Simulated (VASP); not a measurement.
# CuSi31 (a cell with a defect) in VASP: further runs

CuSi31 (a cell with a defect) is run at these levels: PBE; tasks: single point.

Everything below comes from runs of VASP 6.6.1. Logs are shortened: lines on timing, memory, paths and dates and some standing lists are left out, and cuts for length are marked.

## 1. The cell of the first run

The cell holds a defect, 32 atoms: a = 9.474 Å, b = 9.474 Å, c = 9.474 Å, α = 109.47°, β = 109.47°, γ = 109.47°.

## 2. Single point, PBE, collinear spin

INCAR

```
PREC = Accurate
ENCUT = 520
EDIFF = 1E-6
ISMEAR = -1
SIGMA = 0.01
LREAL = Auto
LASPH = T
NELM = 200
ALGO = Normal
ISIF = 2
LWAVE = F
LCHARG = F
ISPIN = 2
MAGMOM = 0 0.01 0.02 0.01 0.01 0.01 0.08 0.01 0.01 0.02 0.07 0.01 0 0.02 0.02 0.02 0 0.01 0.02 0.01 0 0 0.02 0.01 0.02 0.01 0.01 0 0.01 0.02 0.01 0.07
LORBIT = 11
NUPDOWN = 1.0
LMAXMIX = 4
GGA = PE
NBANDS = 94
NELECT = 133.0
GGA_COMPAT = F
```

KPOINTS

```
regular mesh
0
Gamma
  1 1 1
```

POSCAR

```
CuSi31
1.0
   -5.4697269702      5.4697269702      5.4697269702
    5.4697269702     -5.4697269702      5.4697269702
    5.4697269702      5.4697269702     -5.4697269702
Si Cu
31 1
Direct
   -0.0015142901      0.0000563479      0.2486742424
    0.0031733947      0.2533592850      0.0035892589
   -0.0013091107      0.5015902919      0.7513239632
    0.0022115959      0.7509809193      0.4996190196
    0.2516727575      0.0026753200      0.0014648925
    0.2500807525      0.2518039192      0.7524291258
    0.2446807150      0.4959873583      0.5041700193
    0.2513557028      0.7491974080      0.2510115342
    0.5000643594     -0.0003177502      0.7498653556
    0.4967639489      0.2440994326      0.5007383519
    0.5099593620      0.5063836721      0.2502009972
    0.4992510933      0.7506458124     -0.0017023131
    0.7501304850      0.0025878821      0.4997707798
    0.7488700895      0.2515664211      0.2495907696
    0.7511223378      0.5011325659     -0.0015933801
    0.7582027633      0.7580995332      0.7529506934
    0.0004112706      0.0012531384      0.5003724177
   -0.0022444491      0.2481018932      0.2484591281
    0.0001478732      0.5012229683      0.0001115759
    0.0020830267      0.7497357217      0.7475334147
    0.2458884787     -0.0009636549      0.2466795740
    0.2517648998      0.2522003933      0.0051931264
    0.2484443328      0.5002989684      0.7544692287
    0.2538693763      0.7502982269      0.5006362991
    0.5002053289      0.0012665947      0.0001106275
    0.4992699775      0.2531578378      0.7534506405
    0.5016637999      0.7543947059      0.2513621828
    0.7491955749      0.0036171745      0.7481891614
    0.7506685636      0.2562163327      0.5000826676
    0.7557704983      0.5022387541      0.2497589491
    0.7451595214      0.7463000584     -0.0047675101
    0.4938706972      0.5015402075      0.4946849136
```

Potentials or basis: VASP PAW PBE potentials, release 64 (Si, Cu).

Started as:

```sh
> cat potpaw_PBE.64/Si/POTCAR potpaw_PBE.64/Cu/POTCAR > POTCAR
> mpirun -np 1 vasp_gam > vasp.out
```

OUTCAR:

```text
PREC = Accurate
   ENCUT = 520
   EDIFF = 1E-6
   ISMEAR = -1
   LREAL = Auto
   LASPH = T
   NELM = 200
   ISIF = 2
   ISPIN = 2
   LORBIT = 11
   NUPDOWN = 1.0
   GGA = PE
   NELECT = 133.0

 ion  position               nearest neighbor table
   1  0.998  0.000  0.249-  18 2.35  21 2.35  17 2.37  31 2.40
   2  0.003  0.253  0.004-  22 2.35  18 2.35  19 2.37  28 2.40
   3  0.999  0.502  0.751-  29 2.35  20 2.35  19 2.35  23 2.36
   4  0.002  0.751  0.500-  30 2.35  20 2.35  17 2.37  24 2.38
   5  0.252  0.003  0.001-  22 2.35  21 2.35  25 2.36  20 2.39
   6  0.250  0.252  0.752-  23 2.35  26 2.35  17 2.38  22 2.39
[... 24 lines left out ...]
  31  0.745  0.746  0.995-  15 2.35  12 2.35  16 2.38   1 2.40
  32  0.494  0.502  0.495-   7 2.38  11 2.39  16 2.46  10 2.47

  LATTYP: Found a body centered cubic cell.
 ALAT       =    10.9394539404

  Lattice vectors:

 A1 = (  -5.4697269702,   5.4697269702,   5.4697269702)
 A2 = (   5.4697269702,  -5.4697269702,   5.4697269702)
 A3 = (   5.4697269702,   5.4697269702,  -5.4697269702)

Analysis of symmetry for initial positions (statically):
=====================================================================
 Subroutine PRICEL returns:
 Original cell was already a primitive cell.

 Routine SETGRP: Setting up the symmetry group for a
 body centered cubic supercell.

 Subroutine GETGRP returns: Found  1 space group operations
 (whereof  1 operations were pure point group operations)
 out of a pool of 48 trial point group operations.

The static configuration has the point symmetry C_1 .

Analysis of symmetry for dynamics (positions and initial velocities):
=====================================================================
 Subroutine PRICEL returns:
 Original cell was already a primitive cell.

 Routine SETGRP: Setting up the symmetry group for a
 body centered cubic supercell.

 Subroutine GETGRP returns: Found  1 space group operations
 (whereof  1 operations were pure point group operations)
 out of a pool of 48 trial point group operations.

The dynamic configuration has the point symmetry C_1 .

Analysis of structural, dynamic, and magnetic symmetry:
=====================================================================
 Subroutine PRICEL returns:
 Original cell was already a primitive cell.

 Routine SETGRP: Setting up the symmetry group for a
 body centered cubic supercell.

 Subroutine GETGRP returns: Found  1 space group operations
[... 178 lines left out ...]

 Free energy of the ion-electron system (eV)
  ---------------------------------------------------
  ext. energy  EPLUGINS =         0.00000000
  ---------------------------------------------------
  free energy    TOTEN  =      -178.23299534 eV

  energy without entropy =     -178.23296717  energy(sigma->0) =     -178.23298125

 E-fermi :   5.2703     XC(G=0):  -9.2646

 val. band max:        5.9562379680   @ k =   0.0000   0.0000   0.0000
 cond. band min:       6.1313745986   @ k =   0.0000   0.0000   0.0000
 fundamental gap:      0.1751366306
 Fermi energy:         6.0451345109

 spin component 1

 k-point     1 :       0.0000    0.0000    0.0000
  band No.  band energies     occupation
      1      -6.2243      1.00000
      2      -4.3305      1.00000
      3      -4.3260      1.00000
      4      -4.3111      1.00000
      5      -4.3049      1.00000
      6      -4.2987      1.00000
[... 70 lines left out ...]
     77       7.9590      0.00000
     78       7.9624      0.00000
 Fermi energy:         5.2702762337

 spin component 2

 k-point     1 :       0.0000    0.0000    0.0000
  band No.  band energies     occupation
      1      -6.1992      1.00000
      2      -4.2998      1.00000
      3      -4.2959      1.00000
      4      -4.2898      1.00000
      5      -4.2839      1.00000
      6      -4.2830      1.00000
[... 70 lines left out ...]
     77       7.9908      0.00000
     78       7.9929      0.00000
 [bands above 78 left out]

------------------------ aborting loop because EDIFF is reached ----------------------------------------

  FORCE on cell =-STRESS in cart. coord.  units (eV):
  Direction    XX          YY          ZZ          XY          YZ          ZX
  --------------------------------------------------------------------------------------
  -------------------------------------------------------------------------------------
  Total      -18.8507783    -19.9678392    -15.2846243     -0.1968207      0.3229086     -2.7819384
  in kB      -46.1405675    -48.8747689    -37.4117836     -0.4817529      0.7903751     -6.8092794
  external PRESSURE =     -44.1423733 kB  Pullay stress =       0.0000000 kB

 VOLUME and BASIS-vectors are now :
 -----------------------------------------------------------------------------
  energy-cutoff  :      520.00
  volume of cell :      654.57
      direct lattice vectors                 reciprocal lattice vectors
    -5.469726970  5.469726970  5.469726970     0.000000000  0.091412241  0.091412241
     5.469726970 -5.469726970  5.469726970     0.091412241  0.000000000  0.091412241
     5.469726970  5.469726970 -5.469726970     0.091412241  0.091412241  0.000000000

 POSITION                                       TOTAL-FORCE (eV/Angst)
 -----------------------------------------------------------------------------------
     -4.10096      6.82132      4.10157        -0.002117      0.069844      0.063311
      1.38808     -1.34882      1.38353         0.006800      0.168840     -0.003662
      1.39053      6.82854      4.09659         0.048005     -0.022915     -0.022007
      6.82834     -1.36278      1.38698         0.024930      0.035588     -0.063748
     -1.35394      1.36996      1.38320         0.075952      0.080452     -0.009106
      4.12501      4.10616     -1.37041        -0.032205      0.042605      0.066857
[... 24 lines left out ...]
      5.44989      5.43741      2.71423        -0.042553     -0.128599      0.045206
      2.74774      2.66384      2.73883        -0.012508      0.106911      0.009697
 -----------------------------------------------------------------------------------
    total drift:                                0.002457      0.001206     -0.007833

  FREE ENERGIE OF THE ION-ELECTRON SYSTEM (eV)
  ---------------------------------------------------
  free  energy   TOTEN  =      -178.2329953355 eV

  energy  without entropy=     -178.2329671667  energy(sigma->0) =     -178.23298125

 total charge

# of ion       s       p       d       tot
------------------------------------------
    1        0.741   0.920   0.000   1.661
    2        0.740   0.922   0.000   1.662
    3        0.738   0.937   0.000   1.675
    4        0.740   0.925   0.000   1.665
    5        0.740   0.926   0.000   1.666
    6        0.740   0.923   0.000   1.664
[... 24 lines left out ...]
   31        0.742   0.919   0.000   1.661
   32        0.490   0.333   9.102   9.925
--------------------------------------------------
tot         23.539  28.780   9.102  61.420

 magnetization (x)

# of ion       s       p       d       tot
------------------------------------------
    1       -0.000   0.001   0.000   0.001
    2        0.000   0.005   0.000   0.005
    3        0.001   0.018   0.000   0.019
    4        0.000   0.006   0.000   0.007
    5        0.000   0.007   0.000   0.007
    6        0.000   0.005   0.000   0.006
[... 24 lines left out ...]
   31       -0.000   0.005   0.000   0.005
   32       -0.000   0.053   0.033   0.086
--------------------------------------------------
tot          0.017   0.411   0.033   0.461
```

OSZICAR:

```text
N       E                     dE             d eps       ncg     rms          rms(c)
DAV:   1     0.885401430526E+03    0.88540E+03   -0.54730E+04   376   0.130E+03
DAV:   2    -0.402676704510E+02   -0.92567E+03   -0.82549E+03   452   0.267E+02
[... 21 lines left out ...]
DAV:  24    -0.178233065727E+03    0.14973E-03   -0.18678E-04   544   0.148E-01    0.619E-02
DAV:  25    -0.178233020782E+03    0.44945E-04   -0.90873E-05   552   0.814E-02    0.352E-02
DAV:  26    -0.178233004900E+03    0.15882E-04   -0.17906E-05   536   0.438E-02    0.231E-02
DAV:  27    -0.178232996455E+03    0.84453E-05   -0.13599E-05   504   0.451E-02    0.991E-03
DAV:  28    -0.178232995155E+03    0.12998E-05   -0.88799E-06   424   0.303E-02    0.736E-04
DAV:  29    -0.178232995335E+03   -0.18033E-06   -0.18785E-06   296   0.347E-03
   1 F= -.17823300E+03 E0= -.17823298E+03  d E =-.281687E-04  mag=     1.0000
```

stdout:

```text
POSCAR found type information on POSCAR SiCu
 POSCAR found :  2 types and      32 ions
 scaLAPACK will be used
 LDA part: xc-table for (Slater+PW92), standard interpolation
 POSCAR, INCAR and KPOINTS ok, starting setup
 FFT: planning ... GRIDC
 FFT: planning ... GRID_SOFT
 FFT: planning ... GRID
 WAVECAR not read
 entering main loop
 the old and the new charge density differ
 old charge density:   135.00000 new  133.00000
    0.366E+01
```

It took 14 min on 1 thread of Intel Xeon 8259CL, shared host; peak memory 0.93 GiB.

Results:

| Item | Value |
| --- | --- |
| Free energy | -178.2330 eV |
| Largest force | 0.465 eV/Å |
| Net moment | 1.00 μB per cell |
| Site moments | Si +0.00, +0.01, +0.02, +0.07 (each value once); Cu +0.09 μB |
| Valence electrons inside the program's atomic spheres | Si 1.66, 1.68, 1.67, 1.64, 1.62 (each value once); Cu 9.93 |

Forces on the atoms (eV/Å):
```
Si  -0.002  0.070  0.063
Si   0.007  0.169 -0.004
Si   0.048 -0.023 -0.022
Si   0.025  0.036 -0.064
Si   0.076  0.080 -0.009
Si  -0.032  0.043  0.067
Si  -0.278  0.263  0.255
Si  -0.020  0.170  0.012
Si  -0.084  0.079  0.017
Si   0.264 -0.248  0.254
Si   0.281  0.258 -0.266
Si  -0.099  0.026  0.021
Si  -0.014  0.072 -0.062
Si   0.086  0.020 -0.018
Si  -0.059 -0.022  0.019
Si  -0.259 -0.248 -0.261
Si   0.005 -0.052  0.000
Si  -0.020  0.008  0.026
Si   0.007 -0.067 -0.002
Si   0.064 -0.128 -0.010
Si   0.063 -0.031  0.013
Si   0.075  0.013 -0.027
Si  -0.039 -0.062  0.007
Si  -0.065  0.018  0.043
Si   0.004 -0.057 -0.005
Si  -0.054 -0.131  0.004
Si   0.020  0.005 -0.027
Si  -0.050 -0.034 -0.021
Si   0.055 -0.130 -0.052
Si   0.049 -0.077 -0.007
Si  -0.043 -0.129  0.045
Cu  -0.013  0.107  0.010
```

Caveat: the k points lie up to 0.81 Å⁻¹ apart; the cell carries a net charge on a neutralising background, which shifts energy and pressure; the cell is charged against a uniform background, so pressure and absolute levels hang on convention; the total moment is fixed, so each spin has its own Fermi level.

## 3. Single point, PBE, collinear spin

INCAR

```
SYSTEM = CuSi31
  PREC = Accurate
  ENCUT = 520
  EDIFF = 1E-6
  ISMEAR = -1
  SIGMA = 0.01
  LREAL = Auto
  LASPH = .True.
  NELM = 200
  ALGO = Normal
  ISIF = 2
  LWAVE = .False.
  LCHARG = .True.
  ISPIN = 2
  MAGMOM = 0.03 0.01 0.01 0.03 0.01 0.03 0.09 0.02 0.02 0.09 0.09 0.02 0.03 0.01 0.01 0.09 0.03 0.02 0.01 0.02 0.02 0.03 0.02 0.03 0.01 0.02 0.02 0.02 0.03 0.02 0.03 0.2
  LORBIT = 11
  NUPDOWN = 2.0
  LMAXMIX = 4
  GGA = PE
  LELF = .True.
  LVHAR = .True.
  NELECT = 136.0
  NBANDS = 94
  GGA_COMPAT = .False.
```

KPOINTS

```
Automatic mesh
0
Gamma
  1 1 1
  0 0 0
```

POSCAR

```
CuSi31
1.0
   -5.4697269702      5.4697269702      5.4697269702
    5.4697269702     -5.4697269702      5.4697269702
    5.4697269702      5.4697269702     -5.4697269702
Si Cu
31 1
Direct
   -0.0033987204     -0.0035145498      0.2460349513
    0.0021099545      0.2517789986      0.0025343975
   -0.0031451535      0.5000581602      0.7490598796
    0.0023764122      0.7490190804      0.4991892050
    0.2517839063      0.0019148036      0.0024660521
    0.2498285354      0.2497317219      0.7524115120
    0.2515535893      0.4901575003      0.4992024770
    0.2504528758      0.7469971357      0.2494615922
    0.5001943151     -0.0032618377      0.7490024904
    0.4904538630      0.2516268541      0.4991415254
    0.5086272185      0.5083478335      0.2605766331
    0.4987575233      0.7484242062     -0.0041455705
    0.7490512331      0.0021656817      0.4991791318
    0.7471302677      0.2502906009      0.2494003960
    0.7484576554      0.4986373209     -0.0041287177
    0.7473524905      0.7471538523      0.7379190033
   -0.0005492021     -0.0006256660      0.4992545870
   -0.0030986941      0.2486390589      0.2504317483
   -0.0005774796      0.4994012622     -0.0007273878
    0.0020093487      0.7531131987      0.7510238344
    0.2488083380     -0.0031223021      0.2504823360
    0.2558964188      0.2557515662      0.0080989042
    0.2455938906      0.4974172582      0.7479470281
    0.2520032555      0.7429345659      0.4992112475
    0.4994426768     -0.0006045500     -0.0007497347
    0.4975034588      0.2455573810      0.7478468361
    0.5013952546      0.7499112885      0.2472993398
    0.7533052467      0.0018986092      0.7511018553
    0.7431220869      0.2518696110      0.4991795028
    0.7501737981      0.5012945971      0.2473406832
    0.7469875640      0.7468665759     -0.0096994028
    0.4993839990      0.4995030057      0.4993060410
```

Potentials or basis: VASP PAW PBE potentials, release 64 (Si, Cu).

Started as:

```sh
> cat potpaw_PBE.64/Si/POTCAR potpaw_PBE.64/Cu/POTCAR > POTCAR
> mpirun -np 1 vasp_gam > vasp.out
```

Wall time 12 min (1 thread of Intel Xeon 8259CL, shared host); peak memory 0.92 GiB.

Results (log left out):

```yaml
Free_energy: -159.9676 eV
Largest_force: 0.106 eV/Å
Net_moment: 2.00 μB per cell
Site_moments: Si +0.02, +0.01, +0.08 (each value once); Cu +0.22 μB
Valence_electrons_inside_the_program's_atomic_spheres: Si 1.68, 1.69, 1.70 (each value once); Cu 10.09
```

Forces in eV/Å, atoms in the order of the input:
```
Si   0.012  0.015  0.043
Si   0.057  0.056 -0.049
Si   0.058 -0.057  0.050
Si   0.013 -0.012 -0.042
Si   0.056  0.058 -0.052
Si  -0.012 -0.012  0.046
Si  -0.071  0.071 -0.018
Si  -0.058  0.056  0.052
Si  -0.059  0.058  0.050
Si   0.075 -0.073 -0.017
Si   0.076  0.070  0.019
Si  -0.059 -0.059 -0.050
Si  -0.012  0.014 -0.046
Si   0.054 -0.059  0.050
Si  -0.060 -0.058 -0.051
Si  -0.069 -0.073  0.018
Si   0.000 -0.003 -0.002
Si   0.058  0.065 -0.014
Si   0.000 -0.002 -0.001
Si   0.057 -0.065  0.015
Si   0.065  0.061 -0.013
Si   0.044  0.046 -0.003
Si  -0.065 -0.057 -0.013
Si  -0.043  0.045  0.004
Si   0.000 -0.002 -0.001
Si  -0.061 -0.066 -0.013
Si  -0.059  0.067  0.013
Si  -0.067  0.057  0.014
Si   0.044 -0.043  0.002
Si   0.068 -0.059  0.013
Si  -0.045 -0.045 -0.003
Cu   0.002  0.002 -0.001
```

Caveat: the k points lie up to 0.81 Å⁻¹ apart; the cell carries a net charge on a neutralising background, which shifts energy and pressure; the cell is charged against a uniform background, so pressure and absolute levels hang on convention; the total moment is fixed, so each spin has its own Fermi level.
